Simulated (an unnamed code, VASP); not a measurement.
# SnAs in two plane-wave programs, part 2 of 2

One calculation is typed for both programs; each brings its own data sets and cutoff. How far apart do they land? The cell is taken from a series of VASP runs on this material, whose earlier steps may have relaxed, scaled or displaced it; both programs get it as it stands.

VASP 6.6.1 and the unnamed code.

So far: The starting structure; the unnamed code: relaxation of cell and atoms, HSE06.

## 3. VASP: relaxation of cell and atoms, HSE06

Level of this step: HSE06; plane waves and PAW (Sn_d, As) (VASP).

The same cell, functional, mesh and smearing now go to VASP, with its own data sets and cutoff.

Lines of VASP's logs that name or quote its potential files are left out.

The run reads the wave functions of an earlier VASP run, which isn't shown here.

Contents of INCAR:

```
SYSTEM = SnAs
PREC = Accurate
ENCUT = 450
EDIFF = 1E-06
NELM = 100
ISMEAR = 0
SIGMA = 0.03
LREAL = .FALSE.
ALGO = Normal
LHFCALC = .TRUE.
AEXX = 0.25
GGA = PE
HFSCREEN = 0.2
LASPH = .TRUE.
PRECFOCK = Fast
LORBIT = 11
LWAVE = .FALSE.
LCHARG = .FALSE.
KPAR = 2
IBRION = 2
NSW = 50
ISIF = 3
EDIFFG = -0.01
```

Contents of POSCAR:

```
SnAs
1.0
    0.0000000000      2.8405000000      2.8405000000
    2.8405000000      0.0000000000      2.8405000000
    2.8405000000      2.8405000000      0.0000000000
Sn As
1 1
Direct
    0.0000000000      0.0000000000      0.0000000000
    0.5000000000      0.5000000000      0.5000000000
```

Contents of KPOINTS:

```
Automatic mesh
0
Gamma
4 4 4
0 0 0
```

Potentials, in the order of the species: Sn_d and As (PBE family, release 64).

Started as:

```bash
mpirun -np 2 vasp_std
```

Numbers of over 12 decimals in the logs are rounded to 6 here.

The program printed:

```text
[banner, memory and clock lines left out]
running    2 mpi-ranks, on    1 nodes
 distrk:  each k-point on    1 cores,    2 groups
 distr:  one band on    1 cores,    1 groups

 POSCAR found type information on POSCAR SnAs
 POSCAR found :  2 types and       2 ions
 LDA part: xc-table for (Slater+PW92), standard interpolation
 found WAVECAR, reading the header
 POSCAR, INCAR and KPOINTS ok, starting setup
 FFT: planning ... GRIDC
 FFT: planning ... GRID_SOFT
 FFT: planning ... GRID
 reading WAVECAR
 the WAVECAR file was read successfully
 initial charge from wavefunction
 entering main loop
       N       E                     dE             d eps       ncg     rms          rms(c)
DAV:   1    -0.102628280367E+02   -0.10263E+02   -0.62838E-01   233   0.105E+01    0.196E+00
DAV:   2    -0.102687087605E+02   -0.58807E-02   -0.27029E-02   247   0.136E+00    0.131E+00
DAV:   3    -0.102676226049E+02    0.10862E-02   -0.14094E-03   282   0.493E-01    0.781E-01
DAV:   4    -0.102672612780E+02    0.36133E-03   -0.35809E-04   244   0.221E-01    0.458E-01
DAV:   5    -0.102671730204E+02    0.88258E-04   -0.11925E-04   251   0.116E-01    0.264E-01
DAV:   6    -0.102671478188E+02    0.25202E-04   -0.21775E-05   233   0.550E-02    0.151E-01
DAV:   7    -0.102671400098E+02    0.78090E-05   -0.51376E-06   228   0.269E-02    0.853E-02
DAV:   8    -0.102671369825E+02    0.30273E-05   -0.19836E-06   213   0.140E-02    0.480E-02
DAV:   9    -0.102671360830E+02    0.89946E-06   -0.63642E-07   119   0.742E-03
   1 F= -.10267136E+02 E0= -.10266294E+02  d E =-.102671E+02
 curvature:   0.00 expect dE= 0.000E+00 dE for cont linesearch  0.000E+00
 trial: gam= 0.00000 g(F)=  0.434E-47 g(S)=  0.131E-01 ort = 0.000E+00 (trialstep = 0.100E+01)
 search vector abs. value=  0.131E-01
 bond charge predicted
       N       E                     dE             d eps       ncg     rms          rms(c)
DAV:   1    -0.103877867874E+02   -0.12065E+00   -0.31245E+00   248   0.362E+01    0.193E+00
DAV:   2    -0.103060390233E+02    0.81748E-01   -0.79784E-02   243   0.589E+00    0.105E+00
DAV:   3    -0.102772874257E+02    0.28752E-01   -0.38082E-02   238   0.379E+00    0.483E-01
DAV:   4    -0.102713799875E+02    0.59074E-02   -0.92659E-03   261   0.164E+00    0.220E-01
DAV:   5    -0.102699826348E+02    0.13974E-02   -0.15981E-03   277   0.670E-01    0.112E-01
DAV:   6    -0.102695501616E+02    0.43247E-03   -0.26616E-04   269   0.291E-01    0.634E-02
DAV:   7    -0.102693990774E+02    0.15108E-03   -0.52963E-05   285   0.129E-01    0.380E-02
DAV:   8    -0.102693464734E+02    0.52604E-04   -0.13694E-05   293   0.594E-02    0.240E-02
DAV:   9    -0.102693317737E+02    0.14700E-04   -0.45118E-06   261   0.289E-02    0.162E-02
DAV:  10    -0.102693330108E+02   -0.12370E-05   -0.17315E-06   160   0.162E-02    0.113E-02
DAV:  11    -0.102693438923E+02   -0.10882E-04   -0.25648E-06   204   0.128E-02    0.875E-03
DAV:  12    -0.102693630178E+02   -0.19126E-04   -0.15301E-06   159   0.887E-03    0.652E-03
DAV:  13    -0.102693912340E+02   -0.28216E-04   -0.18210E-06   139   0.847E-03    0.448E-03
DAV:  14    -0.102694308928E+02   -0.39659E-04   -0.24082E-06   154   0.798E-03    0.229E-03
[...]
DAV:  40    -0.102694833193E+02    0.79380E-05   -0.14905E-07   119   0.245E-03    0.202E-03
DAV:  41    -0.102694732297E+02    0.10090E-04   -0.10591E-07   119   0.214E-03    0.130E-03
DAV:  42    -0.102694626093E+02    0.10620E-04   -0.61394E-08   114   0.169E-03    0.567E-04
DAV:  43    -0.102694528375E+02    0.97718E-05   -0.31366E-08   119   0.123E-03    0.137E-04
DAV:  44    -0.102694448958E+02    0.79417E-05   -0.20051E-08   114   0.870E-04    0.662E-04
DAV:  45    -0.102694393190E+02    0.55768E-05   -0.19460E-08   119   0.766E-04    0.103E-03
DAV:  46    -0.102694363565E+02    0.29625E-05   -0.25365E-08   114   0.946E-04    0.121E-03
DAV:  47    -0.102694358690E+02    0.48744E-06   -0.31154E-08   119   0.104E-03
   2 F= -.10269436E+02 E0= -.10268853E+02  d E =-.229979E-02
 trial-energy change:   -0.002300  1 .order   -0.002348   -0.013119    0.008422
 step:   0.6058(harm=  0.6090)  dis= 0.00000  next Energy=   -10.271099 (dE=-0.396E-02)
 bond charge predicted
       N       E                     dE             d eps       ncg     rms          rms(c)
DAV:   1    -0.102898734109E+02   -0.20437E-01   -0.46553E-01   248   0.133E+01    0.771E-01
DAV:   2    -0.102767166152E+02    0.13157E-01   -0.12769E-02   243   0.240E+00    0.414E-01
DAV:   3    -0.102723198270E+02    0.43968E-02   -0.59787E-03   238   0.154E+00    0.190E-01
DAV:   4    -0.102714443044E+02    0.87552E-03   -0.14215E-03   248   0.649E-01    0.868E-02
DAV:   5    -0.102712465370E+02    0.19777E-03   -0.24669E-04   277   0.263E-01    0.446E-02
DAV:   6    -0.102711892678E+02    0.57269E-04   -0.38622E-05   259   0.113E-01    0.251E-02
DAV:   7    -0.102711710734E+02    0.18194E-04   -0.80692E-06   245   0.501E-02    0.149E-02
DAV:   8    -0.102711654036E+02    0.56698E-05   -0.16721E-06   163   0.234E-02    0.913E-03
DAV:   9    -0.102711634296E+02    0.19740E-05   -0.97524E-07   129   0.120E-02    0.586E-03
DAV:  10    -0.102711621491E+02    0.12806E-05   -0.46887E-07   114   0.853E-03    0.395E-03
DAV:  11    -0.102711606129E+02    0.15362E-05   -0.18813E-07   119   0.525E-03    0.262E-03
DAV:  12    -0.102711588501E+02    0.17628E-05   -0.80727E-08   114   0.333E-03    0.176E-03
DAV:  13    -0.102711570778E+02    0.17723E-05   -0.48720E-08   114   0.239E-03    0.116E-03
DAV:  14    -0.102711554416E+02    0.16362E-05   -0.20327E-08   114   0.174E-03    0.797E-04
DAV:  15    -0.102711541216E+02    0.13200E-05   -0.11749E-08   119   0.108E-03    0.538E-04
DAV:  16    -0.102711532003E+02    0.92125E-06   -0.49904E-09   114   0.830E-04
   3 F= -.10271153E+02 E0= -.10270574E+02  d E =-.401712E-02
 curvature:  -0.30 expect dE=-0.623E-06 dE for cont linesearch -0.623E-06
 trial: gam= 0.00000 g(F)=  0.944E-48 g(S)=  0.204E-05 ort =-0.164E-03 (trialstep = 0.921E+00)
 search vector abs. value=  0.204E-05
 reached required accuracy - stopping structural energy minimisation
```

OUTCAR, selected parts (step 3):

```text
ion  position               nearest neighbor table
   1  0.000  0.000  0.000-   2 2.84   2 2.84   2 2.84   2 2.84   2 2.84   2 2.84
   2  0.500  0.500  0.500-   1 2.84   1 2.84   1 2.84   1 2.84   1 2.84   1 2.84

  LATTYP: Found a face centered cubic cell.
 ALAT       =     5.6810000000

 Subroutine GETGRP returns: Found 48 space group operations
 (whereof 48 operations were pure point group operations)

The static configuration has the point symmetry O_h .

 Found      8 irreducible k-points:

   k-points           NKPTS =      8   k-points in BZ     NKDIM =     64   number of bands    NBANDS=     13

   dimension x,y,z NGX =    28 NGY =   28 NGZ =   28
   dimension x,y,z NGXF=    56 NGYF=   56 NGZF=   56

   ENCUT  =  450.0 eV  33.07 Ry    5.75 a.u.   6.95  6.95  6.95*2*pi/ulx,y,z

   NELECT =      19.0000    total number of electrons

 k-points in reciprocal lattice and weights: Automatic mesh
   0.00000000  0.00000000  0.00000000       0.016
   0.25000000  0.00000000  0.00000000       0.125
   0.50000000  0.00000000  0.00000000       0.062
   0.25000000  0.25000000  0.00000000       0.094
   0.50000000  0.25000000  0.00000000       0.375
  -0.25000000  0.25000000  0.00000000       0.188
   0.50000000  0.50000000  0.00000000       0.047
  -0.25000000  0.50000000  0.25000000       0.094

  exchange ACFDT corr.  =         0.00000000  see jH, gK, PRB 81, 115126

 average (electrostatic) potential at core
       1 -94.0948       2 -43.8516

 E-fermi :   6.1681

 k-point     1 :       0.0000    0.0000    0.0000
  band No.  band energies     occupation
    ...
      6      -7.7988      2.00000
      7       4.4539      2.00000
      8       5.5860      2.00000
      9       5.5950      2.00000
     10       5.6040      2.00000
     11      13.2267      0.00000
     12      13.2290      0.00000
     13      13.2314      0.00000

 k-point     2 :       0.2500    0.0000    0.0000
  band No.  band energies     occupation
    ...
      5     -16.9417      2.00000
      6      -6.9858      2.00000
      7       0.4251      2.00000
      8       5.7386      2.00000
      9       5.7570      2.00000
     10       7.9354      0.00000
     11      10.3794      0.00000
     12      10.3845      0.00000
     13      10.9758      0.00000

 k-point     3 :       0.5000    0.0000    0.0000
  band No.  band energies     occupation
    ...
      5     -16.9302      2.00000
      6      -5.4627      2.00000
      7      -2.5566      2.00000
      8       6.1221      1.96975
      9       6.1673      1.03025
     10       8.2363      0.00000
     11       8.5913      0.00000
     12       8.5917      0.00000
     13       9.8707      0.00000

  Total       -0.0053155     -0.0053155     -0.0053155      0.0000000      0.0000000      0.0000000
  in kB       -0.1823742     -0.1823742     -0.1823742      0.0000000      0.0000000      0.0000000
  external PRESSURE =      -0.1823742 kB  Pullay stress =       0.0000000 kB

  energy-cutoff  :      450.00
  volume of cell :       46.70
      direct lattice vectors                 reciprocal lattice vectors
     0.000000000  2.858172710  2.858172710    -0.174936944  0.174936944  0.174936944
     2.858172710  0.000000000  2.858172710     0.174936944 -0.174936944  0.174936944
     2.858172710  2.858172710  0.000000000     0.174936944  0.174936944 -0.174936944

 POSITION                                       TOTAL-FORCE (eV/Angst)
 -----------------------------------------------------------------------------------
      0.00000      0.00000      0.00000        -0.000000     -0.000000     -0.000000
      2.85817      2.85817      2.85817         0.000000      0.000000      0.000000
 -----------------------------------------------------------------------------------
    total drift:                                0.000002      0.000002      0.000002

  FREE ENERGIE OF THE ION-ELECTRON SYSTEM (eV)
  ---------------------------------------------------
  free  energy   TOTEN  =       -10.2711532003 eV

  energy  without entropy=      -10.2699949631  energy(sigma->0) =      -10.27057408

 reached required accuracy - stopping structural energy minimisation

 total charge
# of ion       s       p       d       tot
------------------------------------------
    1        1.247   0.933  10.023  12.203
    2        1.265   1.499   0.033   2.797
--------------------------------------------------
tot          2.513   2.432  10.056  15.001

[... 3 further parts left out ...]
```

CONTCAR:

```
SnAs
   1.00000000000000
     0.0000000000000000    2.8581727104706616    2.8581727104706616
     2.8581727104706616    0.0000000000000000    2.8581727104706616
     2.8581727104706616    2.8581727104706616    0.0000000000000000
  Sn              As
     1     1
Direct
     0.0000000000000000    0.0000000000000000    0.0000000000000000
     0.5000000000000000    0.5000000000000000    0.5000000000000000
```

## 4. Differences

Known differences besides the potentials themselves: exact exchange at q = 0 is treated differently, which shows on coarse meshes; VASP keeps PBE cores, the unnamed code makes them for the functional; both relaxations stop at a tolerance, which leaves soft axes loose, and VASP keeps its plane-wave basis; the data sets hold 29 valence electrons in the unnamed code (default PAW (the set named soft_2) files) and 19 in VASP; the cutoff is 420 eV in the unnamed code and 450 eV in VASP; the unnamed code adds a Pulay correction to the stress that steers its cell, VASP none; VASP takes a coarser grid for exact exchange (PRECFOCK = Fast). Total energies have different zeros and are not compared.

The two programs side by side:

```tsv
quantity	unnamed code	VASP	difference
volume (Å³)	46.77	46.70	+0.16 %
edge a after relaxation, in the typed setting (Å)	4.044	4.042	+0.05 %
```

The walks stopped with -0.01 GPa left in the unnamed code and -0.02 GPa in VASP; each walk ends within a tolerance, so the volume difference is uncertain by about these residues over the bulk modulus, most in soft cells.

## 5. Summary of results

- difference in volume (relaxation of cell and atoms, HSE06): 0.16 %

In words: The difference in volume is 0.16 % (relaxation of cell and atoms, HSE06), within the 1.2 % picked in this series as the mark of a large difference, as far as the stopping tolerances let one tell. Such differences can come from data sets, numerical settings and the points named under the comparisons, not from the functional's error against experiment.

[Lines on the potential files, build, host, timing and source positions are cut from VASP's logs without a mark.]

[Logs are printed without paths, hosts, clocks, repeated set-up lines and the standing remarks that a program may print on its own settings, such as how far it seeks lower states.]

[Hosts, paths, dates, database ids (printed as entryN), source tags and the programs' standing remarks are cut or masked in the printed files.]
